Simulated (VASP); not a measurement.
# Be3N2 in VASP: further runs, part 2 of 2

VASP 6.6.1. Earlier steps stand in the parts before.

## (3) Single point, PBEsol

This run uses another cell than the first one, of 7.11 Å³/atom, 1.051 times its volume.

INCAR reads:

```
SYSTEM = Be3N2
PREC = Accurate
ENCUT = 520
EDIFF = 1E-6
ISMEAR = -1
SIGMA = 0.1
LREAL = .FALSE.
LASPH = .TRUE.
NELM = 120
ALGO = Normal
ISIF = 2
LWAVE = .FALSE.
LCHARG = .TRUE.
GGA = PS
LELF = .TRUE.
LVHAR = .TRUE.
NBANDS = 16
GGA_COMPAT = .FALSE.
NELMDL = -8
```

KPOINTS reads:

```
Automatic mesh
0
G
  6 6 3
  0 0 0
```

POSCAR reads:

```
Be3N2
1.0
    2.8177780000      0.0000000000      0.0000000000
   -1.4088890000      2.4402670000      0.0000000000
    0.0000000000      0.0000000000      5.1670220000
Be N
3 2
Direct
    0.0000000000      0.0000000000      0.0000000000
    0.6666666667      0.3333333333      0.5867696137
    0.3333333333      0.6666666667      0.3164628479
    0.3333333333      0.6666666667      0.6747670363
    0.6666666667      0.3333333333      0.2284654253
```

Potentials or basis: VASP PAW PBE potentials, release 64 (Be, N).

Command:

```bash
$ cat potpaw_PBE.64/Be/POTCAR potpaw_PBE.64/N/POTCAR > POTCAR
$ mpirun -np 1 vasp_std > vasp.out
```

OUTCAR:

```text
SYSTEM = Be3N2
   PREC = Accurate
   ENCUT = 520
   EDIFF = 1E-6
   ISMEAR = -1
   LREAL = .FALSE.
   LASPH = .TRUE.
   NELM = 120
   ISIF = 2
   GGA = PS
   NELMDL = -8

 ion  position               nearest neighbor table
   1  0.000  0.000  0.000-   5 2.01   5 2.01   5 2.01   3 2.31   3 2.31   3 2.31
   2  0.667  0.333  0.587-   4 1.69   4 1.69   4 1.69   5 1.85   3 2.14   3 2.14   3 2.14
   3  0.333  0.667  0.316-   5 1.69   5 1.69   5 1.69   4 1.85   2 2.14   2 2.14   2 2.14   1 2.31
                             1 2.31   1 2.31
   4  0.333  0.667  0.675-   2 1.69   2 1.69   2 1.69   3 1.85
   5  0.667  0.333  0.228-   3 1.69   3 1.69   3 1.69   2 1.85   1 2.01   1 2.01   1 2.01

  LATTYP: Found a hexagonal cell.
 ALAT       =     2.8177780000
 C/A-ratio  =     1.8337221740

  Lattice vectors:

 A1 = (   2.8177780000,   0.0000000000,   0.0000000000)
 A2 = (  -1.4088890000,   2.4402670000,   0.0000000000)
 A3 = (   0.0000000000,   0.0000000000,   5.1670220000)

Analysis of symmetry for initial positions (statically):
=====================================================================
 Subroutine PRICEL returns:
 Original cell was already a primitive cell.

 Routine SETGRP: Setting up the symmetry group for a
 hexagonal supercell.

 Subroutine GETGRP returns: Found  6 space group operations
 (whereof  6 operations were pure point group operations)
 out of a pool of 24 trial point group operations.

The static configuration has the point symmetry C_3v.

Analysis of symmetry for dynamics (positions and initial velocities):
=====================================================================
 Subroutine PRICEL returns:
 Original cell was already a primitive cell.

 Routine SETGRP: Setting up the symmetry group for a
 hexagonal supercell.

[... 121 lines left out ...]
     AMIX     =   0.40;   BMIX     =  1.00
     AMIX_MAG =   1.60;   BMIX_MAG =  1.00
  volume/ion in A,a.u.               =       7.11        47.95
  Fermi-wavevector in a.u.,A,eV,Ry     =   1.254835  2.371295 21.423887  1.574611
  Thomas-Fermi vector in A             =   2.388621
   LORBIT       =      0    0 simple, 1 ext, 2 COOP (PROOUT), +10 PAW based schemes
   GGA     = PS    functional components
   LHFCALC =     F    Hartree Fock is set to
   AEXX    =    0.0000 exact exchange contribution
   IVDW    =     0    specifies the selected vdW correction
   LEPSILON=     F    determine dielectric tensor
   LRPA    =     F    only Hartree local field effects (RPA)
 non-spin polarized calculation
  energy-cutoff  :      520.00
  volume of cell :       35.53
 maximum number of plane-waves:       969
 NGX is ok and might be reduce to    24
   NGX = 11   NGY = 11   NGZ = 19

 number of electron      15.9999999 magnetization

 Free energy of the ion-electron system (eV)
  ---------------------------------------------------
  ext. energy  EPLUGINS =         0.00000000
  ---------------------------------------------------
  free energy    TOTEN  =       -33.12792705 eV

  energy without entropy =      -33.12792656  energy(sigma->0) =      -33.12792681

 E-fermi :   7.8910     XC(G=0): -11.4001

 val. band max:        6.5571649716   @ k =   0.0000   0.0000   0.0000
 cond. band min:       9.2297396048   @ k =   0.5000   0.0000   0.3333
 fundamental gap:      2.6725746332
 Fermi energy:         7.8910026611

 k-point     1 :       0.0000    0.0000    0.0000
  band No.  band energies     occupation
      1     -10.9847      2.00000
      2      -8.0836      2.00000
      3      -2.0883      2.00000
      4       4.2379      2.00000
      5       4.2379      2.00000
      6       5.0356      2.00000
[... 300 lines left out ...]
      3      -1.3587      2.00000
      4      -0.2611      2.00000
      5       1.0427      2.00000
      6       1.5853      2.00000
[... 8 lines left out ...]
     15      18.9538      0.00000
     16      20.4632      0.00000

------------------------ aborting loop because EDIFF is reached ----------------------------------------

  FORCE on cell =-STRESS in cart. coord.  units (eV):
  Direction    XX          YY          ZZ          XY          YZ          ZX
  --------------------------------------------------------------------------------------
  -------------------------------------------------------------------------------------
  Total        0.0171539      0.0171539     -7.4852349      0.0000000      0.0000000      0.0000000
  in kB        0.7735513      0.7735511   -337.5449277      0.0000000      0.0000000      0.0000000
  external PRESSURE =    -111.9992751 kB  Pullay stress =       0.0000000 kB

 VOLUME and BASIS-vectors are now :
 -----------------------------------------------------------------------------
  energy-cutoff  :      520.00
  volume of cell :       35.53
      direct lattice vectors                 reciprocal lattice vectors
     2.817778000  0.000000000  0.000000000     0.354889562  0.204895612  0.000000000
    -1.408889000  2.440267000  0.000000000     0.000000000  0.409791224  0.000000000
     0.000000000  0.000000000  5.167022000     0.000000000  0.000000000  0.193535077

 POSITION                                       TOTAL-FORCE (eV/Angst)
 -----------------------------------------------------------------------------------
      0.00000      0.00000      0.00000         0.000000     -0.000000     -1.108438
      1.40889      0.81342      3.03185        -0.000000     -0.000000      2.146493
     -0.00000      1.62684      1.63517         0.000000      0.000000      0.892129
     -0.00000      1.62684      3.48654        -0.000000      0.000000      0.324773
      1.40889      0.81342      1.18049        -0.000000     -0.000000     -2.254957
 -----------------------------------------------------------------------------------
    total drift:                                0.000000     -0.000001      0.000086

  FREE ENERGIE OF THE ION-ELECTRON SYSTEM (eV)
  ---------------------------------------------------
  free  energy   TOTEN  =       -33.1279270522 eV

  energy  without entropy=      -33.1279265583  energy(sigma->0) =      -33.12792681
```

Wall time 23 s (1 thread of Intel Xeon 8259CL, shared host); peak memory 0.15 GiB.

What came out:

```
Free energy            : -33.1279 eV
Largest force          : 2.255 eV/Å
Band gap on the k mesh : 2.67 eV, indirect (least direct gap 3.25 eV)
```

Forces in eV/Å, atoms in the order of the input:
```
Be   0.000  0.000 -1.108
Be   0.000  0.000  2.146
Be   0.000  0.000  0.892
N    0.000  0.000  0.325
N    0.000  0.000 -2.255
```

Caveat: the k points lie up to 0.43 Å⁻¹ apart; the PAW data sets were made with another functional, which shifts forces and pressure a little.

## (4) Single point, PBEsol

This run uses another cell than the first one, of 7.79 Å³/atom, 1.153 times its volume.

INCAR reads:

```
ALGO = Normal
EDIFF = 1E-6
ENCUT = 520
GGA = PS
GGA_COMPAT = F
ISIF = 2
ISMEAR = -1
LASPH = T
LCHARG = F
LREAL = F
LWAVE = F
NBANDS = 16
NELM = 120
NELMDL = -8
PREC = Accurate
SIGMA = 0.1
```

KPOINTS reads:

```
k-points
0
Gamma
  6 6 3
```

POSCAR reads:

```
Be3N2
1.0
    2.8177780000      0.0000000000      0.0000000000
   -1.4088890000      2.4402670000      0.0000000000
    0.0000000000      0.0000000000      5.6670220000
Be N
3 2
Direct
    0.0000000000      0.0000000000      0.0000000000
    0.6666666667      0.3333333333      0.5349990706
    0.3333333333      0.6666666667      0.2885414062
    0.3333333333      0.6666666667      0.6152325015
    0.6666666667      0.3333333333      0.2083079753
```

Potentials or basis: VASP PAW PBE potentials, release 64 (Be, N).

Command:

```bash
$ cat potpaw_PBE.64/Be/POTCAR potpaw_PBE.64/N/POTCAR > POTCAR
$ mpirun -np 1 vasp_std > vasp.out
```

OUTCAR:

```text
EDIFF = 1E-6
   ENCUT = 520
   GGA = PS
   ISIF = 2
   ISMEAR = -1
   LASPH = T
   LREAL = F
   NELM = 120
   NELMDL = -8
   PREC = Accurate

 ion  position               nearest neighbor table
   1  0.000  0.000  0.000-   5 2.01   5 2.01   5 2.01   3 2.31   3 2.31   3 2.31
   2  0.667  0.333  0.535-   4 1.69   4 1.69   4 1.69   5 1.85   3 2.14   3 2.14   3 2.14
   3  0.333  0.667  0.289-   5 1.69   5 1.69   5 1.69   4 1.85   2 2.14   2 2.14   2 2.14   1 2.31
                             1 2.31   1 2.31
   4  0.333  0.667  0.615-   2 1.69   2 1.69   2 1.69   3 1.85
   5  0.667  0.333  0.208-   3 1.69   3 1.69   3 1.69   2 1.85   1 2.01   1 2.01   1 2.01

  LATTYP: Found a hexagonal cell.
 ALAT       =     2.8177780000
 C/A-ratio  =     2.0111669550

  Lattice vectors:

 A1 = (   2.8177780000,   0.0000000000,   0.0000000000)
 A2 = (  -1.4088890000,   2.4402670000,   0.0000000000)
 A3 = (   0.0000000000,   0.0000000000,   5.6670220000)

Analysis of symmetry for initial positions (statically):
=====================================================================
[... 173 lines left out ...]
 cond. band min:       6.8945833297   @ k =   0.1667   0.0000   0.0000
 fundamental gap:      0.4781818684
 Fermi energy:         6.5640886926

 k-point     1 :       0.0000    0.0000    0.0000
  band No.  band energies     occupation
      1     -12.2349      2.00000
      2      -8.3478      2.00000
      3      -2.7502      2.00000
      4       2.8565      2.00000
      5       2.8565      2.00000
      6       3.8365      2.00000
[... 300 lines left out ...]
      3      -2.6413      2.00000
      4      -1.5459      2.00000
      5       0.1751      2.00000
      6       1.6780      2.00000
[... 8 lines left out ...]
     15      17.1804      0.00000
     16      18.8161      0.00000

------------------------ aborting loop because EDIFF is reached ----------------------------------------

  FORCE on cell =-STRESS in cart. coord.  units (eV):
  Direction    XX          YY          ZZ          XY          YZ          ZX
  --------------------------------------------------------------------------------------
  -------------------------------------------------------------------------------------
  Total        0.8549184      0.8549182     -9.4124281      0.0000000     -0.0000000      0.0000000
  in kB       35.1508833     35.1508738   -387.0020219      0.0000000     -0.0000000      0.0000000
  external PRESSURE =    -105.5667549 kB  Pullay stress =       0.0000000 kB

 VOLUME and BASIS-vectors are now :
 -----------------------------------------------------------------------------
  energy-cutoff  :      520.00
  volume of cell :       38.97
      direct lattice vectors                 reciprocal lattice vectors
     2.817778000  0.000000000  0.000000000     0.354889562  0.204895612  0.000000000
    -1.408889000  2.440267000  0.000000000     0.000000000  0.409791224  0.000000000
     0.000000000  0.000000000  5.667022000     0.000000000  0.000000000  0.176459523

 POSITION                                       TOTAL-FORCE (eV/Angst)
 -----------------------------------------------------------------------------------
      0.00000      0.00000      0.00000         0.000000      0.000000     -0.337609
      1.40889      0.81342      3.03185         0.000000     -0.000000      3.414438
     -0.00000      1.62684      1.63517         0.000000     -0.000000      1.540260
     -0.00000      1.62684      3.48654        -0.000000     -0.000000     -1.109269
      1.40889      0.81342      1.18049         0.000000      0.000000     -3.507819
 -----------------------------------------------------------------------------------
    total drift:                               -0.000000     -0.000002      0.000325

  FREE ENERGIE OF THE ION-ELECTRON SYSTEM (eV)
  ---------------------------------------------------
  free  energy   TOTEN  =       -31.7451367481 eV

  energy  without entropy=      -31.7371495443  energy(sigma->0) =      -31.74114315
```

Run time: 24 s. Hardware: 1 thread of Intel Xeon 8259CL, shared host; peak memory 0.15 GiB.

What came out:

```yaml
Free_energy: -31.7451 eV
Largest_force: 3.508 eV/Å
Band_gap_on_the_k_mesh: zero (filled and empty bands touch)
```

Forces on the atoms (eV/Å):
```
Be   0.000  0.000 -0.338
Be   0.000  0.000  3.414
Be   0.000  0.000  1.540
N    0.000  0.000 -1.109
N    0.000  0.000 -3.508
```

Levels at points of the mesh, in eV from the Fermi level:
```csv
k point,band 5,band 6,band 7,band 8,band 9,band 10,band 11,band 12
"(0.00, 0.00, 0.00)",-3.71,-2.73,-0.26,-0.15,-0.15,4.82,6.41,6.41
"(0.50, 0.00, 0.00)",-5.75,-5.40,-3.14,-1.73,1.73,3.27,5.09,6.28
```

Caveat: the k points lie up to 0.43 Å⁻¹ apart; the PAW data sets were made with another functional, which shifts forces and pressure a little.

## (5) Single point, PBEsol

This run uses another cell than the first one, of 9.17 Å³/atom, 1.356 times its volume.

INCAR reads:

```
PREC     = Accurate       # precision mode
ENCUT    = 520            # plane-wave cutoff, eV
EDIFF    = 1E-6           # SCF threshold, eV
ISMEAR   = -1             # smearing method
SIGMA    = 0.1            # smearing width, eV
LREAL    = F              # projectors in reciprocal space
LASPH    = T              # aspherical terms in the spheres
NELM     = 120            # most SCF steps
ALGO     = Normal         # electronic algorithm
ISIF     = 2              # what is computed and relaxed
LWAVE    = F              # write WAVECAR
LCHARG   = F              # write CHGCAR
GGA      = PS             # functional
NBANDS   = 16             # bands
GGA_COMPAT= F            
NELMDL   = -8
```

KPOINTS reads:

```
regular mesh
0
Gamma
  6 6 3
```

POSCAR reads:

```
Be3N2
1.0
    2.8177780000      0.0000000000      0.0000000000
   -1.4088890000      2.4402670000      0.0000000000
    0.0000000000      0.0000000000      6.6670220000
Be N
3 2
Direct
    0.0000000000      0.0000000000      0.0000000000
    0.6666666667      0.3333333333      0.4547534871
    0.3333333333      0.6666666667      0.2452625021
    0.3333333333      0.6666666667      0.5229525448
    0.6666666667      0.3333333333      0.1770634443
```

Command:

```bash
$ cat potpaw_PBE.64/Be/POTCAR potpaw_PBE.64/N/POTCAR > POTCAR
$ mpirun -np 1 vasp_std > vasp.out
```

Run time: 27 s. Hardware: 1 thread of Intel Xeon 8259CL, shared host; peak memory 0.16 GiB.

Results (log left out):

```
Free energy            : -30.3652 eV
Largest force          : 3.491 eV/Å
Band gap on the k mesh : zero (band 8 reaches 4.73 eV, above the bottom of band 9 at 4.07 eV)
```

Forces on the atoms (eV/Å):
```
Be   0.000  0.000  1.262
Be   0.000  0.000  3.491
Be   0.000  0.000  1.492
N    0.000  0.000 -2.833
N    0.000  0.000 -3.411
```

Levels at points of the mesh, in eV from the Fermi level:
| k point | band 5 | band 6 | band 7 | band 8 | band 9 | band 10 | band 11 | band 12 |
| --- | --- | --- | --- | --- | --- | --- | --- | --- |
| (0.00, 0.00, 0.00) | -3.19 | -2.19 | -1.70 | 0.48 | 0.48 | 5.14 | 6.95 | 6.95 |
| (0.50, 0.00, 0.00) | -5.20 | -4.22 | -1.59 | -1.11 | 1.12 | 2.90 | 5.36 | 6.58 |

Caveat: the k points lie up to 0.43 Å⁻¹ apart; the PAW data sets were made with another functional, which shifts forces and pressure a little.

## (6) Single point, PBEsol

This run uses another cell than the first one, of 10.54 Å³/atom, 1.559 times its volume.

INCAR reads:

```
PREC = Accurate
ENCUT = 520
EDIFF = 1E-6
ISMEAR = -1
SIGMA = 0.1
LREAL = False
LASPH = True
NELM = 120
ALGO = Normal
ISIF = 2
LWAVE = False
LCHARG = False
GGA = PS
NBANDS = 16
GGA_COMPAT = False
NELMDL = -8
```

KPOINTS is that of step 5.

POSCAR reads:

```
Be3N2
1.0
    2.8177780000      0.0000000000      0.0000000000
   -1.4088890000      2.4402670000      0.0000000000
    0.0000000000      0.0000000000      7.6670220000
Be N
3 2
Direct
    0.0000000000      0.0000000000      0.0000000000
    0.6666666667      0.3333333333      0.3954405639
    0.3333333333      0.6666666667      0.2132732236
    0.3333333333      0.6666666667      0.4547445046
    0.6666666667      0.3333333333      0.1539692828
```

Potentials or basis: VASP PAW PBE potentials, release 64 (Be, N).

Command:

```bash
$ cat potpaw_PBE.64/Be/POTCAR potpaw_PBE.64/N/POTCAR > POTCAR
$ mpirun -np 1 vasp_std > vasp.out
```

Run time: 35 s. Hardware: 1 thread of Intel Xeon 8259CL, shared host; peak memory 0.17 GiB.

It converged, with:

```
Free energy            : -30.0629 eV
Largest force          : 3.359 eV/Å
Band gap on the k mesh : zero (band 8 reaches 3.32 eV, above the bottom of band 9 at 2.74 eV)
```

Forces in eV/Å, atoms in the order of the input:
```
Be   0.000  0.000  1.637
Be   0.000  0.000  3.359
Be   0.000  0.000  1.409
N    0.000  0.000 -3.111
N    0.000  0.000 -3.294
```

Levels at points of the mesh, in eV from the Fermi level:
| k point | band 5 | band 6 | band 7 | band 8 | band 9 | band 10 | band 11 | band 12 |
| --- | --- | --- | --- | --- | --- | --- | --- | --- |
| (0.00, 0.00, 0.00) | -2.93 | -2.72 | -1.05 | 0.58 | 0.58 | 5.27 | 7.17 | 7.20 |
| (0.50, 0.00, 0.00) | -4.93 | -3.97 | -1.13 | -1.00 | 1.05 | 2.82 | 5.64 | 6.81 |

Caveat: the k points lie up to 0.43 Å⁻¹ apart; the PAW data sets were made with another functional, which shifts forces and pressure a little.

## (7) Overview

```tsv
cell	gap on the mesh (eV)	largest force (eV/Å)
a = 2.818, b = 2.818, c = 4.917 Å, angles 90.0, 90.0, 120.0°, 5 atoms	3.75	1.26
a = 2.818, b = 2.818, c = 5.167 Å, angles 90.0, 90.0, 120.0°, 5 atoms	2.67	2.25
a = 2.818, b = 2.818, c = 5.667 Å, angles 90.0, 90.0, 120.0°, 5 atoms	none	3.51
a = 2.818, b = 2.818, c = 6.667 Å, angles 90.0, 90.0, 120.0°, 5 atoms	none	3.49
a = 2.818, b = 2.818, c = 7.667 Å, angles 90.0, 90.0, 120.0°, 5 atoms	none	3.36
```

Alike in all rows: task single point; level PBEsol; potentials or basis VASP PAW PBE potentials, release 64 (Be, N); no spin polarisation; k mesh 6 × 6 × 3; cutoff (eV) 520; smearing fermi-dirac 0.1 eV.

Caveats: all runs use coarse meshes; the PAW data sets were made with another functional, which shifts forces and pressure a little.

Absolute energies hang on the potentials; compare differences alone.
